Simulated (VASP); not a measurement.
# CdSe: relaxation of the cell

CdSe, P6_3mc (no. 186), 4 atoms in the cell. R2SCAN; PAW potentials Cd, Se (PBE set).

## Input

INCAR.step1:
```
  PREC = Accurate
  ENCUT = 500
  EDIFF = 1E-8
  ISMEAR = 0
  SIGMA = 0.02
  LREAL = F
  LASPH = T
  ALGO = Normal
  NELM = 120
  LWAVE = F
  LCHARG = F
  METAGGA = R2SCAN
  LMIXTAU = T
  IBRION = 2
  ISIF = 3
  NSW = 60
  EDIFFG = -0.005
  KPAR = 4
```

INCAR.step2, as INCAR.step1 but for:
```
- IBRION = 2
- EDIFFG = -0.005
+ IBRION = 1
+ EDIFFG = -0.001
```

KPOINTS:
```
k-points
0
Gamma
  8 8 6
```

POSCAR.step1:
```
CdSe
1.0
    4.3000000000      0.0000000000      0.0000000000
   -2.1500000000      3.7239092363      0.0000000000
    0.0000000000      0.0000000000      7.0200000000
Cd Se
2 2
Direct
    0.6666666667      0.3333333333      0.5000000000
    0.3333333333      0.6666666667      0.0000000000
    0.6666666667      0.3333333333      0.8850000000
    0.3333333333      0.6666666667      0.3850000000
```

Commands (each step's output is kept before the next begins):
```
cat potpaw_PBE.64/Cd/POTCAR potpaw_PBE.64/Se/POTCAR > POTCAR
cp INCAR.step1 INCAR
cp POSCAR.step1 POSCAR
mpirun -np 4 vasp_std > vasp.out
cp CONTCAR POSCAR
cp INCAR.step2 INCAR
mpirun -np 4 vasp_std > vasp.out
```

## Result

- Volume (A^3): 116.000
- Pressure left (GPa): 0.00
- Ionic steps: 13
- SCF steps in all: 237

Ionic steps (each pass sets up its plane waves anew for its first cell):

| Pass | Step | Energy (eV) | Largest force (eV/A) | Volume (A^3/atom) | Pressure (GPa) | SCF steps |
|---|---|---|---|---|---|---|
| 1 | 1 | -71.79386 | 0.2862 | 28.1025 | 1.84 | 34 |
| 1 | 2 | -71.82480 | 0.0453 | 29.4348 | -0.76 | 19 |
| 1 | 3 | -71.82812 | 0.1000 | 29.1028 | -0.19 | 18 |
| 1 | 4 | -71.82984 | 0.0519 | 29.0012 | -0.01 | 15 |
| 1 | 5 | -71.83006 | 0.0270 | 28.9521 | 0.08 | 15 |
| 1 | 6 | -71.83110 | 0.0197 | 28.9669 | 0.05 | 17 |
| 1 | 7 | -71.83246 | 0.0035 | 29.0102 | -0.03 | 17 |
| 1 | 8 | -71.83246 | 0.0041 | 29.0113 | -0.03 | 12 |
| 1 | 9 | -71.83246 | 0.0028 | 28.9740 | 0.04 | 15 |
| 1 | 10 | -71.83247 | 0.0005 | 28.9917 | 0.01 | 15 |
| 2 | 11 | -71.83285 | 0.0005 | 28.9917 | 0.01 | 39 |
| 2 | 12 | -71.83285 | 0.0002 | 29.0029 | -0.01 | 11 |
| 2 | 13 | -71.83285 | 0.0002 | 29.0000 | -0.00 | 10 |

The volume after each pass is 28.9916, 29.0000 A^3/atom.

VASP 6.6.1 took 636 s on 4 cores (Intel Xeon 6975P-C (Granite Rapids)), a shared host.
